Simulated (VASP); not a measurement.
BaF$_{2}$ (fluorite): the band gap from VASP (plane waves, PAW) at several levels of theory. Gaps are without spin-orbit coupling. Each level names its cell: its own relaxed one or PBE's. A gap is the smallest over the k-mesh and a band path; hybrids may have named points in place of the path, and GW has the mesh alone.

```json
[
 {"level": "LDA (own cell)", "band gap (eV)": "6.60", "error against measurement (eV)": "-3.90"},
 {"level": "PBE (own cell)", "band gap (eV)": "6.57", "error against measurement (eV)": "-3.93"},
 {"level": "PBEsol (own cell)", "band gap (eV)": "6.67", "error against measurement (eV)": "-3.83"},
 {"level": "SCAN (own cell)", "band gap (eV)": "7.20", "error against measurement (eV)": "-3.30"},
 {"level": "r2SCAN (own cell)", "band gap (eV)": "7.27", "error against measurement (eV)": "-3.23"},
 {"level": "r2SCAN+rVV10 (own cell)", "band gap (eV)": "7.15", "error against measurement (eV)": "-3.35"},
 {"level": "HSE06 (PBE cell)", "band gap (eV)": "8.52", "error against measurement (eV)": "-1.98"},
 {"level": "PBE0 (PBE cell)", "band gap (eV)": "9.26", "error against measurement (eV)": "-1.24"}
]
```

Measured: 10.50 eV (as given by Andrés Aguado et al., Journal of the Physical Society of Japan (1999), arXiv:cond-mat/9901145).

The cell of the LDA (own cell) run:

```yaml
crystal:
  lattice:
    - [0.00000, 3.04552, 3.04552]
    - [3.04552, 0.00000, 3.04552]
    - [3.04552, 3.04552, 0.00000]
  atoms:
    - { symbol: Ba, position: [0.00000, 0.00000, 0.00000] }
    - { symbol: F, position: [0.25000, 0.25000, 0.25000] }
    - { symbol: F, position: [0.75000, 0.75000, 0.75000] }
```

Only levels that ran to the end are used. Left out are those held back, those with too coarse a band path, GW runs whose mesh misses a band edge, hybrids' fits of cells that aren't cubic and levels without matching references; a question may draw on a part of the rest.

The compound is BaF2 in the fluorite structure.
